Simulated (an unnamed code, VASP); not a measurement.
# CoPtO2 in two plane-wave programs

Wanted: the spread between two codes on one cell, functional and k mesh. The cell is taken from a series of runs on this material, whose earlier steps may have relaxed, scaled, displaced or heated it; both programs get it as it stands.

Program: the unnamed code. Level of theory: plane waves, with VASP 6.6.1 beside it; PBE with D3(BJ). Results are calculated unless marked as measured.

## Step 1: Starting point

Symmetry: R-3m, No. 166, trigonal system. The conventional cell has a = 2.825 Å, b = 2.825 Å, c = 17.818 Å, α = 90.00°, β = 90.00°, γ = 120.00°. Nearest to Co lie 6 O at 1.90 Å. Nearest to Pt lie 2 O at 2.00 Å. Nearest to O lie 3 Co at 1.90 Å and 1 Pt at 2.00 Å. Farther neighbours and most contacts between anions are not listed.

Structure file:

```cif
data_structure
_symmetry_space_group_name_H-M 'R-3m:H'
_symmetry_Int_Tables_number 166
_cell_length_a 2.8245
_cell_length_b 2.8245
_cell_length_c 17.8182
_cell_angle_alpha 90.000
_cell_angle_beta 90.000
_cell_angle_gamma 120.000
_cell_volume 123.11
loop_
_atom_site_label
_atom_site_type_symbol
_atom_site_symmetry_multiplicity
_atom_site_Wyckoff_symbol
_atom_site_fract_x
_atom_site_fract_y
_atom_site_fract_z
_atom_site_occupancy
Co1 Co 3 b 0.33333 0.66667 0.16667 1
Pt1 Pt 3 a 0.66667 0.33333 0.33333 1
O1 O 6 c 0.66667 0.33333 0.22109 1
```

## Step 2: VASP: relaxation of cell and atoms, PBE with D3(BJ)

The relaxed volume is the usual yardstick between codes: in a stiff, nearly cubic crystal its relative difference is about their pressure difference at one cell divided by the bulk modulus.

Lines of VASP's logs that name or quote its potential files are left out.

INCAR reads:

```
SYSTEM = CoPtO2
PREC = Accurate
ENCUT = 600
EDIFF = 1E-07
NELM = 120
ISMEAR = 0
SIGMA = 0.1
LREAL = .FALSE.
ALGO = Normal
GGA = PE
IVDW = 12
NBANDS = 21
LASPH = .TRUE.
LORBIT = 11
LWAVE = .FALSE.
LCHARG = .FALSE.
ISIF = 3
IBRION = 2
NSW = 80
EDIFFG = -0.005
GGA_COMPAT = .FALSE.
NELMIN = 4
KPAR = 2
```

POSCAR reads:

```
CoPtO2
1.0
    1.4122700000      0.8153740000      5.9393890000
   -1.4122700000      0.8153740000      5.9393890000
    0.0000000000     -1.6307490000      5.9393890000
Co Pt O
1 1 2
Direct
    0.5000000000      0.5000000000      0.4999996934
    0.0000000000      0.0000000000      0.9999996934
    0.8877559628      0.8877559628      0.8877556562
    0.1122440372      0.1122440372      0.1122437306
```

KPOINTS reads:

```
Automatic mesh
0
Gamma
15 15 15
0 0 0
```

PAW data sets: Co, Pt and O (PBE family, release 64).

Started as:

```sh
$ mpirun -np 2 vasp_std
```

Numbers of over 12 decimals in the logs are rounded to 6 here.

Output:

```text
[banner, memory and clock lines left out]
running    2 mpi-ranks, on    1 nodes
 distrk:  each k-point on    1 cores,    2 groups
 distr:  one band on    1 cores,    1 groups

 POSCAR found type information on POSCAR CoPtO
 POSCAR found :  3 types and       4 ions
 LDA part: xc-table for (Slater+PW92), standard interpolation
 POSCAR, INCAR and KPOINTS ok, starting setup
 FFT: planning ... GRIDC
 FFT: planning ... GRID_SOFT
 FFT: planning ... GRID
 WAVECAR not read
 entering main loop
       N       E                     dE             d eps       ncg     rms          rms(c)
DAV:   1     0.275508529914E+03    0.27551E+03   -0.16928E+04 14552   0.182E+03
DAV:   2    -0.576054010637E+01   -0.28127E+03   -0.25780E+03 15414   0.406E+02
DAV:   3    -0.308381755483E+02   -0.25078E+02   -0.24014E+02 16917   0.134E+02
DAV:   4    -0.313783828117E+02   -0.54021E+00   -0.53904E+00 16377   0.199E+01
DAV:   5    -0.313896491562E+02   -0.11266E-01   -0.11265E-01 17637   0.297E+00    0.272E+01
DAV:   6    -0.329448338899E+02   -0.15552E+01   -0.37899E+01 17368   0.107E+02    0.353E+01
DAV:   7    -0.275018696260E+02    0.54430E+01   -0.24878E+01 17236   0.140E+02    0.184E+01
DAV:   8    -0.264246479565E+02    0.10772E+01   -0.62913E+00 19382   0.256E+01    0.575E+00
DAV:   9    -0.264299175124E+02   -0.52696E-02   -0.34276E-01 15881   0.589E+00    0.182E+00
DAV:  10    -0.264310649893E+02   -0.11475E-02   -0.14440E-02 20746   0.120E+00    0.693E-01
DAV:  11    -0.264304290096E+02    0.63598E-03   -0.30996E-03 21939   0.757E-01    0.393E-01
DAV:  12    -0.264296248344E+02    0.80418E-03   -0.94291E-04 20342   0.639E-01    0.153E-01
DAV:  13    -0.264294909011E+02    0.13393E-03   -0.53892E-04 20774   0.332E-01    0.357E-02
DAV:  14    -0.264294925773E+02   -0.16762E-05   -0.80885E-05 18543   0.112E-01    0.319E-02
DAV:  15    -0.264294870277E+02    0.55496E-05   -0.94709E-06 18450   0.502E-02    0.986E-03
DAV:  16    -0.264294869604E+02    0.67243E-07   -0.38039E-06 20031   0.286E-02    0.427E-03
DAV:  17    -0.264294869124E+02    0.48040E-07   -0.55812E-07 16974   0.926E-03
   1 F= -.27691668E+02 E0= -.27688603E+02  d E =-.276917E+02
[... from here on, the cycles between the ionic steps are left out ...]
   2 F= -.27691183E+02 E0= -.27688067E+02  d E =0.484256E-03
   3 F= -.27692249E+02 E0= -.27689165E+02  d E =-.581333E-03
   4 F= -.27692249E+02 E0= -.27689163E+02  d E =-.581221E-03
   5 F= -.27692284E+02 E0= -.27689208E+02  d E =-.354809E-04
   6 F= -.27692285E+02 E0= -.27689209E+02  d E =-.364159E-04
   7 F= -.27692289E+02 E0= -.27689208E+02  d E =-.396218E-05
   8 F= -.27692292E+02 E0= -.27689212E+02  d E =-.630983E-05
   9 F= -.27692292E+02 E0= -.27689203E+02  d E =-.262377E-06
 trial-energy change:   -0.000000  1 .order   -0.000001   -0.000010    0.000008
 step:   0.3866(harm=  0.4384)  dis= 0.00001  next Energy=   -27.692294 (dE=-0.238E-05)
 bond charge predicted
       N       E                     dE             d eps       ncg     rms          rms(c)
DAV:   1    -0.264343555058E+02    0.11413E-03   -0.33552E-04 14753   0.166E-01    0.229E-02
DAV:   2    -0.264343528856E+02    0.26202E-05   -0.18277E-05 19129   0.102E-01    0.163E-02
DAV:   3    -0.264343508938E+02    0.19918E-05   -0.13566E-05 18876   0.101E-01    0.133E-02
DAV:   4    -0.264343489296E+02    0.19642E-05   -0.31920E-06 19216   0.388E-02    0.315E-03
DAV:   5    -0.264343489124E+02    0.17239E-07   -0.39229E-07 14859   0.733E-03
  10 F= -.27692294E+02 E0= -.27689210E+02  d E =-.233408E-05
 curvature:  -0.29 expect dE=-0.421E-06 dE for cont linesearch -0.248E-07
 trial: gam=-0.09611 g(F)=  0.209E-06 g(S)=  0.122E-05 ort = 0.122E-05 (trialstep = 0.705E+00)
 search vector abs. value=  0.136E-05
 reached required accuracy - stopping structural energy minimisation
```

From OUTCAR (step 2):

```text
ion  position               nearest neighbor table
   1  0.500  0.500  0.500-   4 1.90   3 1.90   4 1.90   4 1.90   3 1.90   3 1.90
   2  0.000  0.000  1.000-   3 2.00   4 2.00
   3  0.888  0.888  0.888-   1 1.90   1 1.90   1 1.90   2 2.00
   4  0.112  0.112  0.112-   1 1.90   1 1.90   1 1.90   2 2.00

  LATTYP: Found a trigonal (rhomboedric) cell.
 ALAT       =     6.1591949966
 COS(alpha) =     0.8948479956

 Subroutine GETGRP returns: Found 12 space group operations
 (whereof 12 operations were pure point group operations)

The static configuration has the point symmetry D_3d.

 Found    344 irreducible k-points:

   k-points           NKPTS =    344   k-points in BZ     NKDIM =    344   number of bands    NBANDS=     21

   dimension x,y,z NGX =    50 NGY =   50 NGZ =   50
   dimension x,y,z NGXF=   100 NGYF=  100 NGZF=  100

   ENCUT  =  600.0 eV  44.10 Ry    6.64 a.u.  12.30 12.30 12.30*2*pi/ulx,y,z

   NELECT =      31.0000    total number of electrons

 k-points in reciprocal lattice and weights: Automatic mesh
   0.00000000  0.00000000  0.00000000       0.000
   0.06666667  0.00000000 -0.00000000       0.002
   0.13333333 -0.00000000 -0.00000000       0.002
   0.20000000 -0.00000000 -0.00000000       0.002
   0.26666667 -0.00000000 -0.00000000       0.002
   0.33333333  0.00000000 -0.00000000       0.002
   0.40000000 -0.00000000  0.00000000       0.002
   0.46666667 -0.00000000 -0.00000000       0.002
   0.06666667  0.06666667 -0.00000000       0.002
[...]
0.46666667  0.46666667  0.46666667       0.001
  -0.46666667  0.46666667  0.46666667       0.002

 Edisp (eV)   -1.25782

 average (electrostatic) potential at core
       1 -80.6097       2 -65.6754       3 -68.4945       4 -68.4945

 E-fermi :   8.7015

 k-point     1 :       0.0000    0.0000    0.0000
  band No.  band energies     occupation
    ...
     12       6.7379      2.00000
     13       6.7379      2.00000
     14       7.0713      2.00000
     15       7.0713      2.00000
     16       7.1306      2.00000
     17      10.5150      0.00000
     18      10.5150      0.00000
     19      11.4453      0.00000
     20      14.2355      0.00000
     21      17.6567      0.00000

 k-point     2 :       0.0667    0.0000   -0.0000
  band No.  band energies     occupation
    ...
     12       6.7134      2.00000
     13       6.7747      2.00000
     14       7.0299      2.00000
     15       7.1570      2.00000
     16       7.1584      2.00000
     17      10.4097      0.00000
     18      10.4731      0.00000
     19      11.5205      0.00000
     20      14.5104      0.00000
     21      17.7820      0.00000

 k-point     3 :       0.1333   -0.0000   -0.0000
  band No.  band energies     occupation
    ...
     12       6.4438      2.00000
     13       6.7913      2.00000
     14       7.0335      2.00000
     15       7.2689      2.00000
     16       7.3939      2.00000
     17      10.1555      0.00000
     18      10.3601      0.00000
     19      11.7024      0.00000
     20      15.2241      0.00000
     21      18.1436      0.00000

 Edisp (eV)   -1.25795

  Total       0.00608     0.00608     0.00519     0.00000    -0.00000     0.00000
  in kB       0.23672     0.23672     0.20212     0.00000    -0.00000     0.00000
  external pressure =        0.23 kB  Pullay stress =        0.00 kB

  energy-cutoff  :      600.00
  volume of cell :       41.17
      direct lattice vectors                 reciprocal lattice vectors
     1.413339618  0.815991543  5.949883519     0.353772012  0.204250399  0.056023517
    -1.413339618  0.815991543  5.949883519    -0.353772012  0.204250399  0.056023517
     0.000000000 -1.631984089  5.949883519     0.000000000 -0.408500798  0.056023483

 POSITION                                       TOTAL-FORCE (eV/Angst)
 -----------------------------------------------------------------------------------
      0.00000     -0.00000      8.92482         0.000000     -0.000000      0.000000
      0.00000     -1.63198      5.94988         0.000000     -0.000000      0.000000
      0.00000     -0.00000     15.84887        -0.000000     -0.000000      0.001471
      0.00000      0.00000      2.00077         0.000000      0.000000     -0.001471
 -----------------------------------------------------------------------------------
    total drift:                               -0.000000     -0.001233      0.004128

  FREE ENERGIE OF THE ION-ELECTRON SYSTEM (eV)
  ---------------------------------------------------
  free  energy   TOTEN  =       -27.6922940353 eV

  energy  without entropy=      -27.6861262181  energy(sigma->0) =      -27.68921013

 reached required accuracy - stopping structural energy minimisation

 total charge
# of ion       s       p       d       tot
------------------------------------------
    1        0.429   0.662   7.357   8.448
    2        0.649   0.572   8.006   9.228
    3        1.553   3.458   0.000   5.011
    4        1.553   3.458   0.000   5.011
--------------------------------------------------
tot          4.185   8.149  15.363  27.698

[... 3 further parts left out ...]
```

This run has no spin polarisation, so a moment on Co, if there is one, isn't seen. Its electron count is odd, so without a moment it is a metal by construction. Oxides and halides of Co are often magnetic insulators, and a metal at this level, without U or exact exchange, may be an artefact. The run keeps the 12 symmetry operations of its start, so it cannot find a distortion of lower symmetry.

## Step 3: unnamed code: relaxation of cell and atoms, PBE with D3(BJ)

The unnamed code runs on its default PAW (the set named soft_2) files.

The same cell, functional, mesh and smearing now go to the unnamed code, which takes its cutoff from its data sets.

input.yaml reads:

```yaml
crystal:
  lattice:
    - [1.4122699173, 0.8153744169, 5.9393891094]
    - [-1.4122699173, 0.8153744169, 5.9393891094]
    - [0.0, -1.6307488338, 5.9393891094]
  atoms:
    - { symbol: Co, position: [0.5, 0.5, 0.5] }
    - { symbol: Pt, position: [0.0, 0.0, 0.0] }
    - { symbol: O, position: [0.88775597, 0.88775597, 0.88775597] }
    - { symbol: O, position: [0.11224403, 0.11224403, 0.11224403] }
kpoints:
  mp_grid: { grid: [15, 15, 15] }
hamiltonian:
  xc: pbe
  dispersion: d3bj
scf:
  occupations: { method: gaussian, width: 0.1 }
output:
  forces: true
  stress: true
  eigenvalues: true
relax:
  adjacent_minimum: "off"
  f_tol: 0.005
  max_steps: 60
  cell: { stress_tol: 0.03 }
```

Started as:

```sh
$ dft run input.yaml --threads 4 --pin off --max-ram 8192MiB --backend cpu --events-out ev --progress --plain --runs-dir out
```

Output:

```text
basis.fft_grid_basis auto: the FFT boxes are laid along the combinations [[1, 0, -1], [0, 1, -1], [0, 0, 1]] of the cell's own vectors, 2.825, 2.825 and 6.159 Å long. The dense box has 20×20×45 points. Along the cell's own vectors, as sized, it would have 45×45×45, 5.06 times as many. Of the 12 symmetry operations that the crystal satisfies within crystal.symmetry.tolerance (time reversal apart; of a slab, those that [...]
Engine: dft, aarch64-unknown-linux-gnu
Pseudopotentials: kind: paw
Pseudopotential: Co, paw, valence charge 17, recommended cutoff 420 eV (normal), Co.paw
Pseudopotential: Pt, paw, valence charge 18, recommended cutoff 420 eV (normal), Pt.paw
Pseudopotential: O, paw, valence charge 6, recommended cutoff 420 eV (normal), O.paw
Functional definition: PBE
  parameter kappa = 0.804
  parameter beta = 0.066725
  exchange = pbe_x(kappa = kappa, mu = beta*pi^2/3)
  correlation = pbe_c(beta = beta)
Crystal: 4 atoms, lattice volume = 41.036 Å³
Basis set: ecut = 420 eV, 805 PW (Γ), FFT grids on a1−a3, a2−a3, a3, exchange–correlation on 40×40×90 points (8 copies of the dense FFT grid, shifted against one another)
Bands: 29, of which v1, the nominal top of the filled ones, is band 24 counted from 1 (23 counted from 0)
Symmetry: 12 space group operations
Space group: R-3m (ITA 166), of the structure as read, at distance tolerance 3.4e-5 Å
k-points: 344 of 3375
Non-local potential: Co, projectors of the file, l = 0: 3, l = 1: 2, l = 2: 3, l = 3: 1
Non-local potential: Pt, projectors of the file, l = 0: 3, l = 1: 2, l = 2: 2, l = 3: 1
Non-local potential: O, projectors of the file, l = 0: 2, l = 1: 2, l = 2: 1
PAW form: soft (Blöchl's): semilocal exchange-correlation on the pseudo side does not see the compensation charge
PAW one-centre angular grid: Co, 590 points (default); XC on 64 Gauss nodes
PAW one-centre angular grid: Pt, 590 points (default); XC on 64 Gauss nodes
PAW one-centre angular grid: O, 110 points (default); XC on 64 Gauss nodes
Initial density: superposition of atomic densities (neutral atoms: chi_scale 0, normalization atom), corrected by the library's trained network
Initial wavefunctions: pseudopotential atomic-orbital guess
Functional: x = pbe(κ = 0.804, μ = 0.219515), c = pbe(β = 0.066725)
SCF iter   1: F=—  HF=-18783.676647 eV  |F-HF|=—  |Δ(HF+E_count)|=         —  Δρ=5.01e-3  dr2=4.26e-3  ethr=1.77e-3  ⟨swp⟩=6.0  Hψ=39249  notcnv=0
preconditioner: auto → Kerker (q_TF=auto, 2.791 Å⁻¹)  [metal: Δε(μ)=0.048 eV  Ē_g=10.770 eV  σ=0.100 eV  W_gap=0.26  n_scr=16 (ndim 8)  ℏωp=32.3 eV  f_vac=0.005  D(μ)=1.16/eV (n_scr^D=4)]
SCF iter   2: F=—  HF=-18783.676772 eV  |F-HF|=—  |Δ(HF+E_count)|=   1.25e-4  Δρ=2.62e-3  dr2=1.44e-3  ethr=9.07e-6  ⟨swp⟩=1.7  Hψ=14399  notcnv=0
SCF iter   3: F=—  HF=-18783.676633 eV  |F-HF|=—  |Δ(HF+E_count)|=   1.38e-4  Δρ=3.55e-4  dr2=5.56e-5  ethr=3.05e-6  ⟨swp⟩=2.8  Hψ=17224  notcnv=0
SCF iter   4: F=—  HF=-18783.676576 eV  |F-HF|=—  |Δ(HF+E_count)|=   5.75e-5  Δρ=1.31e-4  dr2=7.01e-6  ethr=1.18e-7  ⟨swp⟩=2.0  Hψ=13505  notcnv=0
SCF iter   5: F=—  HF=-18783.676576 eV  |F-HF|=—  |Δ(HF+E_count)|=   1.71e-7  Δρ=5.68e-5  dr2=1.50e-6  ethr=1.49e-8  ⟨swp⟩=2.0  Hψ=14114  notcnv=0
SCF iter   6: F=—  HF=-18783.676576 eV  |F-HF|=—  |Δ(HF+E_count)|=   9.36e-8  Δρ=1.76e-5  dr2=1.42e-7  ethr=3.18e-9  ⟨swp⟩=2.6  Hψ=14477  notcnv=0
SCF iter   7: F=-18783.676576 eV  HF=-18783.676576 eV  |F-HF|=5.19e-8  |Δ(HF+E_count)|=   2.59e-8  Δρ=8.65e-6  dr2=5.30e-8  ethr=2.13e-10  ⟨swp⟩=7.0  Hψ=38118  notcnv=0
SCF 1 converged in 7 iterations: F = -18783.676576 eV  dr2 = 5.30e-8
  greatest PAW one-centre occupation: 1.000 electrons in one spin orbital (limit 2), on the Co atom at site 0 (counted from 0), in its partial waves of l = 1
relax step   1: F+E_penalty+E_count = -18783.67657599 eV  Δ(F+E_penalty+E_count) = +0.000e0 eV  max|allowed force component| = 5.839e-2 eV/Å  Δτ_max = 0.0000 Å  P = +1.042 GPa  Ω = 41.036 Å³  (7 SCF iters, dr2 threshold 1.00e-7 eV, accepted)
[...]
relax step   5: F+E_penalty+E_count = -18783.67717655 eV  Δ(F+E_penalty+E_count) = -7.061e-4 eV  max|allowed force component| = 2.598e-3 eV/Å  Δτ_max = 0.0000 Å  P = +0.013 GPa  Ω = 41.202 Å³  stress off target by 3.10e-2 GPa  SCF on the basis re-selected at this cell (its energy is not comparable with the rows above)  (7 SCF iters)
[...]
relax step   6: F+E_penalty+E_count = -18783.67716397 eV  Δ(F+E_penalty+E_count) = +1.259e-5 eV  max|allowed force component| = 1.797e-4 eV/Å  Δτ_max = 0.0000 Å  P = -0.001 GPa  Ω = 41.205 Å³  energy of the carried Pulay correction = -1.331e-5 eV  (6 SCF iters, dr2 threshold 2.40e-9 eV, accepted)
[...]
relax step   7: F+E_penalty+E_count = -18783.67718206 eV  Δ(F+E_penalty+E_count) = -1.810e-5 eV  max|allowed force component| = 1.754e-4 eV/Å  Δτ_max = 0.0000 Å  P = -0.001 GPa  Ω = 41.205 Å³  stress off target by 8.66e-3 GPa  SCF on the basis re-selected at this cell (its energy is not comparable with the rows above)  (8 SCF iters)
basis re-selected at this cell: Δ(F+E_penalty+E_count) = -1.810e-5 eV, ΔP = +0.000 GPa vs the last step (what re-selecting the basis moved, of the pressure what is left beyond the Pulay correction that the steps carried, after the strain that the cell walked since its last selection, with what the two solves' SCF thresholds leave and, on support functions, any second-order correction that the steps lacked; it is no m [...]
SCF converged after 8 iterations
Free energy (F): -18783.677182 eV
Harris-Foulkes:  -18783.677182 eV  (|F-HF|=0.00e0)
Internal energy: -18783.671267 eV  (E = F + TS)
E sigma→0 (E₀):  -18783.674225 eV
Entropy (-TS):   -0.005915 eV (-1.479 meV/atom)
Fermi energy:    16.499986 eV
--- Per-component energies (eV) ---
  E_band       = -477.138770
  E_kinetic    = 1438.308089
  E_local      = -5696.628492  (includes V_loc(G=0)·N_el)
  E_nonlocal   = 752.041106
  E_hartree    = 2283.430719
  E_xc         = -566.423939
  E_vxc        = -693.968181  (∫ρ·V_xc dr)
  E_paw        = -11283.194848  (= ΣΔE_a)
  E_vpaw       = -843.757737  (= ΣTr[D̂ρ^β])
  E_aug_tail   = 0.005009  (compensation charges beyond the density's cutoff)
  E_ewald      = -5709.951750
  E_disp       = -1.257161  (pairwise vdW)
  E_smearing   = -0.005915  (= −TS)
  E_closure    = 0.000000  (closes the sum)
  Σ components = -18783.677182   (vs F -18783.677182, Δ=0.00e0)
--- Forces (eV/Å), atoms counted from 1 ---
  atom   1  Co     0.00000000     0.00000000    -0.00000000
  atom   2  Pt    -0.00000000     0.00000000     0.00000000
  atom   3  O     -0.00000000    -0.00000000     0.00017543
  atom   4  O      0.00000000     0.00000000    -0.00017543
  max |Σ_I F_I| component: 1.66e-31 eV/Å
--- Stress (GPa, compression-positive) ---
        0.003516       0.000000       0.000000
        0.000000       0.003516      -0.000000
        0.000000      -0.000000      -0.008659
  P = ⅓ Tr σ = -0.0005 GPa (-0.005 kbar)
--- Band table (eV; the first three rows and the last of 344) ---
  k-point 0: bands = [... 20 lower, 14.5563, 14.8915, 14.8915, 14.9668, 18.3506, 18.3506, 19.2521, 21.9916, ... 1 higher]
  k-point 1: bands = [... 20 lower, 14.5907, 14.8529, 14.9768, 14.9934, 18.2450, 18.3087, 19.3283, 22.2669, ... 1 higher]
  k-point 2: bands = [... 20 lower, 14.6061, 14.8597, 15.0992, 15.2116, 17.9908, 18.1960, 19.5130, 22.9805, ... 1 higher]
  k-point 343: bands = [... 20 lower, 14.6734, 15.5094, 15.7573, 15.7604, 17.8054, 17.8968, 20.5039, 21.2598, ... 1 higher]
--- Relaxed structure (5 steps of the walk, 5 accepted, 2 SCFs on fresh bases) ---
  F+E_penalty+E_count = -18783.67718206 eV   max|allowed force component| = 1.754e-4 eV/Å   (the final SCF, on the basis selected at the relaxed cell)
  cell:  # Å, volume = 41.2048 Å³
    - [1.414523, 0.816675, 5.944794]
    - [-1.414523, 0.816675, 5.944794]
    - [0, -1.633350, 5.944794]
  atoms:
    - { symbol: Co, position: [0.500000, 0.500000, 0.500000] }
    - { symbol: Pt, position: [0, 0, 0] }
    - { symbol: O, position: [0.887838, 0.887838, 0.887838] }
    - { symbol: O, position: [0.112162, 0.112162, 0.112162] }
```

Run time: 42 s. Hardware: 4 threads of Arm Neoverse V2, shared host; peak memory 0.62 GiB.

Reading the cycles: dr2 is the Hartree energy of the density residual (eV), the measure of convergence; HF is the Harris–Foulkes estimate of the energy, which meets the free energy F at convergence.

## Step 4: Comparison

Known differences besides the potentials themselves: the data sets hold 47 valence electrons in the unnamed code (on its default PAW (the set named soft_2) files) and 31 in VASP; the cutoff is 420 eV in the unnamed code and 600 eV in VASP; the unnamed code adds a Pulay correction to the stress that steers its cell, VASP none. Total energies have different zeros and are not compared.

Both answers:

```tsv
quantity	unnamed code	VASP	difference
volume (Å³)	41.20	41.17	+0.08 %
edge a after relaxation, in the typed setting (Å)	6.165	6.170	-0.07 %
```

## Step 5: Results

* difference in volume (relaxation of cell and atoms, PBE with D3(BJ)): 0.082 %

What this shows: The difference in volume is 0.082 % (relaxation of cell and atoms, PBE with D3(BJ)), within the 1.2 % picked in this series as the mark of a large difference, as far as the stopping tolerances let one tell. The data sets hold unlike numbers of valence electrons (47 in the unnamed code and 31 in VASP), so part of the differences may come from the potentials. 1 further pair of this series is not shown here. How closely two codes agree says nothing of how well the functional describes the real material.

[Lines on the potential files, build, host, timing and source positions are cut from VASP's logs without a mark.]

[Logs are printed without paths, hosts, clocks, repeated set-up lines and the standing remarks that a program may print on its own settings, such as how far it seeks lower states.]

[Hosts, paths, dates, database ids (printed as entryN), source tags and the programs' standing remarks are cut or masked in the printed files.]

[VASP runs that did not converge can be left out without a line of their own.]
